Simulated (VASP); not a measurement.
# SnBr2 (P-3m1): band edges, masses and strain, part 10 of 11

The runs below take SnBr2 at its given cell and follow the band edges through several levels. The start is a computed cell from the Materials Project.

VASP 6.6.1, plane waves and PAW; the level of theory is named at each step.

So far, least gap on mesh and path (eV): step 3 (bands on a dense mesh) 1.75; step 12 (k-mesh 8×8×4, points per path segment 16, strain hydrostatic …) 1.74; step 14 (k-mesh 8×8×4, points per path segment 16, strain along x -0.5 %) 1.76; step 16 (k-mesh 8×8×4, points per path segment 16, strain along x 0.5 %) 1.74; step 18 (k-mesh 8×8×4, points per path segment 16, strain along y -0.5 %) 1.76.

### Step 22. Bands of the strained cell

Level of this step: PBEsol; plane waves and PAW (Sn_d, Br) (VASP).

INCAR

```
SYSTEM = SnBr2
PREC = Accurate
ENCUT = 400
EDIFF = 1E-06
NELM = 100
ISMEAR = 0
SIGMA = 0.02
LREAL = .FALSE.
ALGO = Normal
GGA = PS
NBANDS = 27
LORBIT = 11
LWAVE = .FALSE.
LCHARG = .FALSE.
KPAR = 4
ISIF = 2
```

POSCAR

```
SnBr2
1.0
    4.3298098040      0.0000000000      0.0000000000
   -2.1649049020      3.7497252830      0.0000000000
    0.0000000000      0.0000000000      6.5271054750
Sn Br
1 2
Direct
    0.0000000000      0.0000000000      0.5000000000
    0.6666666670      0.3333333330      0.2493171796
    0.3333333330      0.6666666670      0.7506828204
```

KPOINTS

```
Automatic mesh
0
Gamma
8 8 4
0 0 0
```

KPOINTS_OPT

```
Line mode
16
Line-mode
Reciprocal
  0.00000000   0.00000000   0.00000000 GAMMA
  0.50000000   0.00000000   0.00000000 M

  0.50000000   0.00000000   0.00000000 M
  0.33333333   0.33333333   0.00000000 K

  0.33333333   0.33333333   0.00000000 K
  0.00000000   0.00000000   0.00000000 GAMMA

  0.00000000   0.00000000   0.00000000 GAMMA
  0.00000000   0.00000000   0.50000000 A

  0.00000000   0.00000000   0.50000000 A
  0.50000000   0.00000000   0.50000000 L

  0.50000000   0.00000000   0.50000000 L
  0.33333333   0.33333333   0.50000000 H

  0.33333333   0.33333333   0.50000000 H
  0.00000000   0.00000000   0.50000000 A

  0.50000000   0.00000000   0.50000000 L
  0.50000000   0.00000000   0.00000000 M

  0.33333333   0.33333333   0.00000000 K
  0.33333333   0.33333333   0.50000000 H
```

The projector-augmented-wave data sets are Sn_d and Br (PBE family, release 64).

Run with:

```
$ mpirun -np 4 vasp_std
```

Log:

```text
[... set-up lines as in an earlier step ...]
 entering main loop
       N       E                     dE             d eps       ncg     rms          rms(c)
DAV:   1     0.221179966023E+03    0.22118E+03   -0.10834E+04  1935   0.925E+02
DAV:   2     0.198758437700E+02   -0.20130E+03   -0.18637E+03  1997   0.276E+02
DAV:   3    -0.942888567334E+01   -0.29305E+02   -0.28882E+02  2261   0.987E+01
DAV:   4    -0.103965277262E+02   -0.96764E+00   -0.96635E+00  2305   0.205E+01
[...]
DAV:  10    -0.101460425536E+02   -0.11939E-03   -0.26829E-04  2141   0.793E-02    0.402E-02
DAV:  11    -0.101460839669E+02   -0.41413E-04   -0.85406E-05  2215   0.505E-02    0.108E-02
DAV:  12    -0.101460836079E+02    0.35905E-06   -0.87456E-06  2314   0.165E-02
   1 F= -.10146084E+02 E0= -.10146084E+02  d E =-.251923E-17
 Start KPOINTS_OPT (optional k-point list driver)
k-point batch [1-35\144]
       N       E                     dE             ncg
DAV:   1    -0.123913799607E+04   -0.20726E+05     1949
DAV:   2    -0.824669376094E+04   -0.70076E+04     2036
DAV:   3    -0.925935318126E+04   -0.10127E+04     2232
DAV:   4    -0.929316220188E+04   -0.33809E+02     2345
DAV:   5    -0.929386421282E+04   -0.70201E+00     2575
DAV:   6    -0.929388377970E+04   -0.19567E-01     2375
DAV:   7    -0.929388517739E+04   -0.13977E-02     2885
DAV:   8    -0.929388518435E+04   -0.69574E-05     2074
DAV:   9    -0.929388518464E+04   -0.29153E-06     1703
[...]
k-point batch [141-144\144]
       N       E                     dE             ncg
DAV:   1     0.215589550028E+05   -0.33469E+04      216
DAV:   2     0.207712775532E+05   -0.78768E+03      232
DAV:   3     0.206631609759E+05   -0.10812E+03      282
DAV:   4     0.206597006871E+05   -0.34603E+01      245
DAV:   5     0.206596238397E+05   -0.76847E-01      296
DAV:   6     0.206596214322E+05   -0.24076E-02      256
DAV:   7     0.206596212421E+05   -0.19007E-03      344
DAV:   8     0.206596212415E+05   -0.59178E-06      224
```

Elapsed: 23 s, on 4 MPI ranks of Intel Xeon 6975P-C (Granite Rapids), shared host; peak memory 0.97 GiB.

Parts of OUTCAR (step 22):

```text
  Total       -0.2631951     -0.2631951     -0.0769334     -0.0000000      0.0000000      0.0000000
  in kB       -3.9792343     -3.9792343     -1.1631526     -0.0000000      0.0000000      0.0000000
  external PRESSURE =      -3.0405404 kB  Pullay stress =       0.0000000 kB

 POSITION                                       TOTAL-FORCE (eV/Angst)
 -----------------------------------------------------------------------------------
      0.00000      0.00000      3.26355        -0.000000      0.000000      0.000000
      2.16490      1.24991      1.62732         0.000000     -0.000000      0.001019
     -0.00000      2.49982      4.89979        -0.000000      0.000000     -0.001019
 -----------------------------------------------------------------------------------
    total drift:                                0.000000      0.000000      0.000000

  FREE ENERGIE OF THE ION-ELECTRON SYSTEM (eV)
  ---------------------------------------------------
  free  energy   TOTEN  =       -10.1460836079 eV

  energy  without entropy=      -10.1460836079  energy(sigma->0) =      -10.14608361

[... 2 parts as in an earlier step ...]

[... 1 further part left out ...]
[key lines of the parts left out:]
E-fermi :   1.3512
```

Electronic bands along the path, in eV, zero at the valence-band top; v1 is the highest filled band, c1 the lowest empty one:

```csv
point,v4,v3,v2,v1,c1,c2,c3,c4
Γ,-1.84,-1.84,-1.40,-1.20,1.97,3.47,3.47,6.64
0.47 of the way,-2.47,-1.64,-1.50,-0.29,2.58,3.45,3.80,6.46
M,-2.84,-1.91,-1.68,-0.50,2.69,4.01,4.67,5.55
0.47 of the way,-2.81,-1.99,-1.95,-0.40,3.26,4.08,4.60,5.90
K,-2.95,-2.12,-2.12,-0.36,4.14,4.14,4.41,6.67
0.53 of the way,-2.09,-2.04,-1.50,-0.23,3.07,3.16,3.98,6.55
Γ,-1.84,-1.84,-1.40,-1.20,1.97,3.47,3.47,6.64
0.53 of the way,-1.94,-1.77,-1.77,-0.58,1.85,3.40,3.40,7.00
A,-1.96,-1.74,-1.74,-0.30,1.74,3.34,3.34,7.46
0.47 of the way,-2.18,-2.03,-1.78,-0.36,2.70,3.79,3.83,6.56
L,-2.39,-1.89,-1.82,-0.65,2.93,4.16,4.27,6.19
0.47 of the way,-2.76,-1.73,-1.63,-0.33,3.23,3.90,4.20,6.65
H,-3.20,-1.58,-1.58,0.00,3.54,3.54,4.28,7.71
0.47 of the way,-2.40,-1.81,-1.80,-0.27,3.08,3.67,4.12,6.60
A,-1.96,-1.74,-1.74,-0.30,1.74,3.34,3.34,7.46
jump to L,-2.39,-1.89,-1.82,-0.65,2.93,4.16,4.27,6.19
0.47 of the way,-2.64,-1.79,-1.75,-0.65,2.84,4.15,4.38,5.90
M,-2.84,-1.91,-1.68,-0.50,2.69,4.01,4.67,5.55
jump to K,-2.95,-2.12,-2.12,-0.36,4.14,4.14,4.41,6.67
0.47 of the way,-3.07,-1.86,-1.86,-0.19,3.86,3.86,4.35,6.96
H,-3.20,-1.58,-1.58,0.00,3.54,3.54,4.28,7.71
```

Of the projections kept (Sn, Br), the largest for each band there; the rest of the weight can lie on other orbitals:

```csv
point,v4,v3,v2,v1,c1,c2,c3,c4
Γ,Br 0.97,Br 0.97,Br 0.95,Br 0.68,Sn 0.78,Sn 0.80,Sn 0.80,Br 0.55
M,Br 0.87,Br 0.96,Br 0.97,Br 0.67,Sn 0.66,Sn 0.68,Sn 0.53,Br 0.63
K,Br 0.81,Br 0.97,Br 0.97,Br 0.68,Sn 0.52,Sn 0.52,Sn 0.61,Br 0.77
Γ,Br 0.97,Br 0.97,Br 0.95,Br 0.68,Sn 0.78,Sn 0.80,Sn 0.80,Br 0.55
A,Br 0.91,Br 0.97,Br 0.97,Br 0.72,Sn 0.81,Sn 0.82,Sn 0.82,Br 0.61
L,Br 0.85,Br 0.97,Br 0.95,Br 0.68,Sn 0.54,Sn 0.64,Sn 0.65,Br 0.58
```

Between step 8 and this run (strain along z -0.5 %) the value for the least gap on mesh and path moves from 1.75 eV to 1.74 eV.

### Step 23. Strained cell, atoms relaxed

INCAR: that of step 22 with these lines changed.

```diff
@@ -10,3 +10,3 @@
 GGA = PS
-NBANDS = 27
+NBANDS = 20
 LORBIT = 11
@@ -15,2 +15,5 @@
 KPAR = 4
+IBRION = 2
+NSW = 30
 ISIF = 2
+EDIFFG = -0.003
```

POSCAR

```
SnBr2
1.0
    4.3298098040      0.0000000000      0.0000000000
   -2.1649049020      3.7497252830      0.0000000000
    0.0000000000      0.0000000000      6.5927045250
Sn Br
1 2
Direct
    0.0000000000      0.0000000000      0.5000000000
    0.6666666670      0.3333333330      0.2505099440
    0.3333333330      0.6666666670      0.7494900560
```

KPOINTS is that of step 22.

Run with:

```
$ mpirun -np 4 vasp_std
```

Log:

```text
[... set-up lines as in an earlier step ...]
 entering main loop
       N       E                     dE             d eps       ncg     rms          rms(c)
DAV:   1     0.218298197203E+03    0.21830E+03   -0.11540E+04  1408   0.124E+03
DAV:   2     0.153890493449E+02   -0.20291E+03   -0.19528E+03  1652   0.328E+02
DAV:   3    -0.964358755782E+01   -0.25033E+02   -0.24810E+02  1700   0.115E+02
DAV:   4    -0.104021487327E+02   -0.75856E+00   -0.75739E+00  1648   0.237E+01
[...]
DAV:  11    -0.101452903117E+02   -0.39103E-04   -0.73998E-05  1600   0.570E-02    0.602E-03
DAV:  12    -0.101452916490E+02   -0.13372E-05   -0.90080E-06  1668   0.192E-02    0.346E-03
DAV:  13    -0.101452919910E+02   -0.34205E-06   -0.65042E-07  1220   0.474E-03
   1 F= -.10145292E+02 E0= -.10145292E+02  d E =-.101453E+02
[...]
2 F= -.10145369E+02 E0= -.10145369E+02  d E =-.769311E-04
[...]
3 F= -.10145506E+02 E0= -.10145506E+02  d E =-.213950E-03
[...]
4 F= -.10145363E+02 E0= -.10145363E+02  d E =-.712939E-04
[...]
5 F= -.10145523E+02 E0= -.10145523E+02  d E =-.230619E-03
[...]
reached required accuracy - stopping structural energy minimisation
```

The job ended after 15 s (4 MPI ranks; peak memory 0.86 GiB).

OUTCAR, selected parts (step 23):

```text
  Total       -0.2791850     -0.2791850     -0.1073977      0.0000000     -0.0000000      0.0000000
  in kB       -4.1789845     -4.1789845     -1.6075835      0.0000000     -0.0000000      0.0000000
  external PRESSURE =      -3.3218508 kB  Pullay stress =       0.0000000 kB

 POSITION                                       TOTAL-FORCE (eV/Angst)
 -----------------------------------------------------------------------------------
      0.00000      0.00000      3.29635        -0.000000      0.000000     -0.000000
      2.16490      1.24991      1.65938        -0.000000     -0.000000     -0.000673
     -0.00000      2.49982      4.93332         0.000000      0.000000      0.000673
 -----------------------------------------------------------------------------------
    total drift:                                0.000000     -0.000000     -0.000000

  FREE ENERGIE OF THE ION-ELECTRON SYSTEM (eV)
  ---------------------------------------------------
  free  energy   TOTEN  =       -10.1455226104 eV

  energy  without entropy=      -10.1455226104  energy(sigma->0) =      -10.14552261

[... 2 parts as in an earlier step ...]

[... 2 further parts left out ...]
[key lines of the parts left out:]
E-fermi :   1.3189
```

### Step 24. Bands of the strained cell

INCAR: that of step 23 with these lines changed.

```diff
@@ -10,3 +10,3 @@
 GGA = PS
-NBANDS = 20
+NBANDS = 27
 LORBIT = 11
@@ -15,5 +15,2 @@
 KPAR = 4
-IBRION = 2
-NSW = 30
 ISIF = 2
-EDIFFG = -0.003
```

POSCAR

```
SnBr2
1.0
    4.3298098040      0.0000000000      0.0000000000
   -2.1649049020      3.7497252830      0.0000000000
    0.0000000000      0.0000000000      6.5927045250
Sn Br
1 2
Direct
    0.0000000000      0.0000000000      0.5000000000
    0.6666666670      0.3333333330      0.2516999771
    0.3333333330      0.6666666670      0.7483000229
```

KPOINTS is that of step 23.

KPOINTS_OPT is that of step 22.

Run with:

```
$ mpirun -np 4 vasp_std
```

Log:

```text
[... set-up lines as in an earlier step ...]
 entering main loop
       N       E                     dE             d eps       ncg     rms          rms(c)
DAV:   1     0.222929453403E+03    0.22293E+03   -0.10864E+04  1957   0.922E+02
DAV:   2     0.194103996489E+02   -0.20352E+03   -0.18943E+03  2065   0.284E+02
DAV:   3    -0.944987329981E+01   -0.28860E+02   -0.28459E+02  2277   0.979E+01
DAV:   4    -0.103969463559E+02   -0.94707E+00   -0.94589E+00  2275   0.204E+01
[...]
DAV:  10    -0.101454804952E+02   -0.12205E-03   -0.26842E-04  2136   0.788E-02    0.399E-02
DAV:  11    -0.101455220325E+02   -0.41537E-04   -0.84483E-05  2210   0.503E-02    0.105E-02
DAV:  12    -0.101455217345E+02    0.29798E-06   -0.88948E-06  2314   0.167E-02
   1 F= -.10145522E+02 E0= -.10145522E+02  d E =-.153655E-13
 Start KPOINTS_OPT (optional k-point list driver)
k-point batch [1-35\144]
       N       E                     dE             ncg
DAV:   1    -0.142093966954E+04   -0.20604E+05     1954
DAV:   2    -0.833900468903E+04   -0.69181E+04     2017
DAV:   3    -0.933179520810E+04   -0.99279E+03     2301
DAV:   4    -0.936528268822E+04   -0.33487E+02     2326
DAV:   5    -0.936596959658E+04   -0.68691E+00     2594
DAV:   6    -0.936599063447E+04   -0.21038E-01     2402
DAV:   7    -0.936599204377E+04   -0.14093E-02     2933
DAV:   8    -0.936599204994E+04   -0.61633E-05     2085
DAV:   9    -0.936599205021E+04   -0.27033E-06     1725
[...]
k-point batch [141-144\144]
       N       E                     dE             ncg
DAV:   1     0.217326988710E+05   -0.34203E+04      230
DAV:   2     0.209339831240E+05   -0.79872E+03      240
DAV:   3     0.208241278570E+05   -0.10986E+03      247
DAV:   4     0.208207773254E+05   -0.33505E+01      248
DAV:   5     0.208207016926E+05   -0.75633E-01      288
DAV:   6     0.208206997770E+05   -0.19156E-02      272
DAV:   7     0.208206996314E+05   -0.14559E-03      336
DAV:   8     0.208206996309E+05   -0.48569E-06      232
```

Run time: 30 s. Hardware: 4 MPI ranks; peak memory 0.95 GiB.

OUTCAR, selected parts (step 24):

```text
  Total       -0.2761807     -0.2761807     -0.1027717      0.0000000      0.0000000      0.0000000
  in kB       -4.1340144     -4.1340144     -1.5383401      0.0000000      0.0000000      0.0000000
  external PRESSURE =      -3.2687896 kB  Pullay stress =       0.0000000 kB

 POSITION                                       TOTAL-FORCE (eV/Angst)
 -----------------------------------------------------------------------------------
      0.00000      0.00000      3.29635         0.000000      0.000000      0.000000
      2.16490      1.24991      1.65938        -0.000000     -0.000000      0.000238
     -0.00000      2.49982      4.93332         0.000000      0.000000     -0.000238
 -----------------------------------------------------------------------------------
    total drift:                                0.000000      0.000000      0.000000

  FREE ENERGIE OF THE ION-ELECTRON SYSTEM (eV)
  ---------------------------------------------------
  free  energy   TOTEN  =       -10.1455217345 eV

  energy  without entropy=      -10.1455217345  energy(sigma->0) =      -10.14552173

[... 2 parts as in an earlier step ...]

[... 1 further part left out ...]
[key lines of the parts left out:]
E-fermi :   1.2466
```

Electronic bands along the path, in eV, zero at the valence-band top; v1 is the highest filled band, c1 the lowest empty one:

| point | v4 | v3 | v2 | v1 | c1 | c2 | c3 | c4 |
| --- | --- | --- | --- | --- | --- | --- | --- | --- |
| Γ | -1.81 | -1.81 | -1.41 | -1.16 | 1.98 | 3.48 | 3.48 | 6.60 |
| 0.47 of the way | -2.44 | -1.63 | -1.50 | -0.28 | 2.59 | 3.47 | 3.81 | 6.49 |
| M | -2.80 | -1.88 | -1.67 | -0.50 | 2.72 | 4.03 | 4.67 | 5.60 |
| 0.47 of the way | -2.79 | -1.97 | -1.91 | -0.38 | 3.28 | 4.09 | 4.60 | 5.94 |
| K | -2.94 | -2.08 | -2.08 | -0.33 | 4.13 | 4.13 | 4.42 | 6.70 |
| 0.53 of the way | -2.08 | -2.02 | -1.49 | -0.22 | 3.09 | 3.17 | 4.00 | 6.58 |
| Γ | -1.81 | -1.81 | -1.41 | -1.16 | 1.98 | 3.48 | 3.48 | 6.60 |
| 0.53 of the way | -1.92 | -1.76 | -1.76 | -0.58 | 1.87 | 3.41 | 3.41 | 6.96 |
| A | -1.94 | -1.73 | -1.73 | -0.31 | 1.76 | 3.37 | 3.37 | 7.49 |
| 0.47 of the way | -2.17 | -2.01 | -1.75 | -0.34 | 2.71 | 3.79 | 3.85 | 6.57 |
| L | -2.39 | -1.86 | -1.80 | -0.65 | 2.94 | 4.18 | 4.28 | 6.18 |
| 0.53 of the way | -2.81 | -1.70 | -1.61 | -0.25 | 3.31 | 3.84 | 4.23 | 6.78 |
| H | -3.17 | -1.59 | -1.59 | 0.00 | 3.57 | 3.57 | 4.30 | 7.72 |
| 0.53 of the way | -2.26 | -1.85 | -1.79 | -0.26 | 2.96 | 3.63 | 4.05 | 6.61 |
| A | -1.94 | -1.73 | -1.73 | -0.31 | 1.76 | 3.37 | 3.37 | 7.49 |
| jump to L | -2.39 | -1.86 | -1.80 | -0.65 | 2.94 | 4.18 | 4.28 | 6.18 |
| 0.53 of the way | -2.66 | -1.75 | -1.75 | -0.62 | 2.83 | 4.14 | 4.44 | 5.85 |
| M | -2.80 | -1.88 | -1.67 | -0.50 | 2.72 | 4.03 | 4.67 | 5.60 |
| jump to K | -2.94 | -2.08 | -2.08 | -0.33 | 4.13 | 4.13 | 4.42 | 6.70 |
| 0.47 of the way | -3.05 | -1.85 | -1.85 | -0.18 | 3.87 | 3.87 | 4.37 | 6.99 |
| H | -3.17 | -1.59 | -1.59 | 0.00 | 3.57 | 3.57 | 4.30 | 7.72 |

Of the projections kept (Sn, Br), the largest for each band there; the rest of the weight can lie on other orbitals:

```
point       v4       v3       v2       v1       c1       c2       c3       c4
    Γ  Br 0.97  Br 0.97  Br 0.95  Br 0.68  Sn 0.78  Sn 0.80  Sn 0.80  Br 0.55
    M  Br 0.87  Br 0.96  Br 0.97  Br 0.67  Sn 0.66  Sn 0.68  Sn 0.53  Br 0.63
    K  Br 0.81  Br 0.98  Br 0.98  Br 0.68  Sn 0.52  Sn 0.52  Sn 0.61  Br 0.77
    Γ  Br 0.97  Br 0.97  Br 0.95  Br 0.68  Sn 0.78  Sn 0.80  Sn 0.80  Br 0.55
    A  Br 0.91  Br 0.97  Br 0.97  Br 0.72  Sn 0.81  Sn 0.82  Sn 0.82  Br 0.60
    L  Br 0.85  Br 0.97  Br 0.96  Br 0.67  Sn 0.55  Sn 0.64  Sn 0.65  Br 0.58
```

Between step 8 and this run (strain along z 0.5 %) the value for the least gap on mesh and path moves from 1.75 eV to 1.76 eV.

### Step 25. Deformation of the gap

This step: gap under strain, PBEsol; plane waves and PAW (VASP 6.6.1).

The slopes are differences of the gaps above.

No new run; the numbers come from the runs before.

Where slopes are missing, an edge lies between the mesh points, and the path need not meet all the copies that this strain parts, so a lower one can be missed; linear strain along the axis, or along all three, without spin-orbit coupling; gaps are the least on mesh and path; a direction without two finished runs is left out; the two slopes differ by curvature, or where strain splits an edge or moves it to another point. Gap under strain:

```csv
strain,gap at -0.5 % (eV),gap unstrained (eV),gap at +0.5 % (eV),slope under compression (eV per unit strain),slope under tension (eV per unit strain)
hydrostatic,1.76,1.752,1.743,-1.76,-1.8
along x,1.762,1.752,1.742,-,-
along y,1.762,1.752,1.742,-,-
along z,1.741,1.752,1.762,2.06,1.98
```

(Continued in part 11 of 11.)

[Lines on the potential files, build, host, timing and source positions are cut from VASP's logs without a mark.]

[Logs are printed without paths, hosts, clocks, repeated set-up lines and the standing remarks that a program may print on its own settings, such as how far it seeks lower states.]

[Hosts, paths, dates, database ids (printed as entryN), source tags and the programs' standing remarks are cut or masked in the printed files.]

[In band tables of VASP the shares of atoms and orbitals are scaled to a sum of 1 inside the atoms' spheres.]

[Gaps and slopes under strain along one axis are those of the sampled path and mesh points; where strain splits equal valleys, another of them can be the edge.]
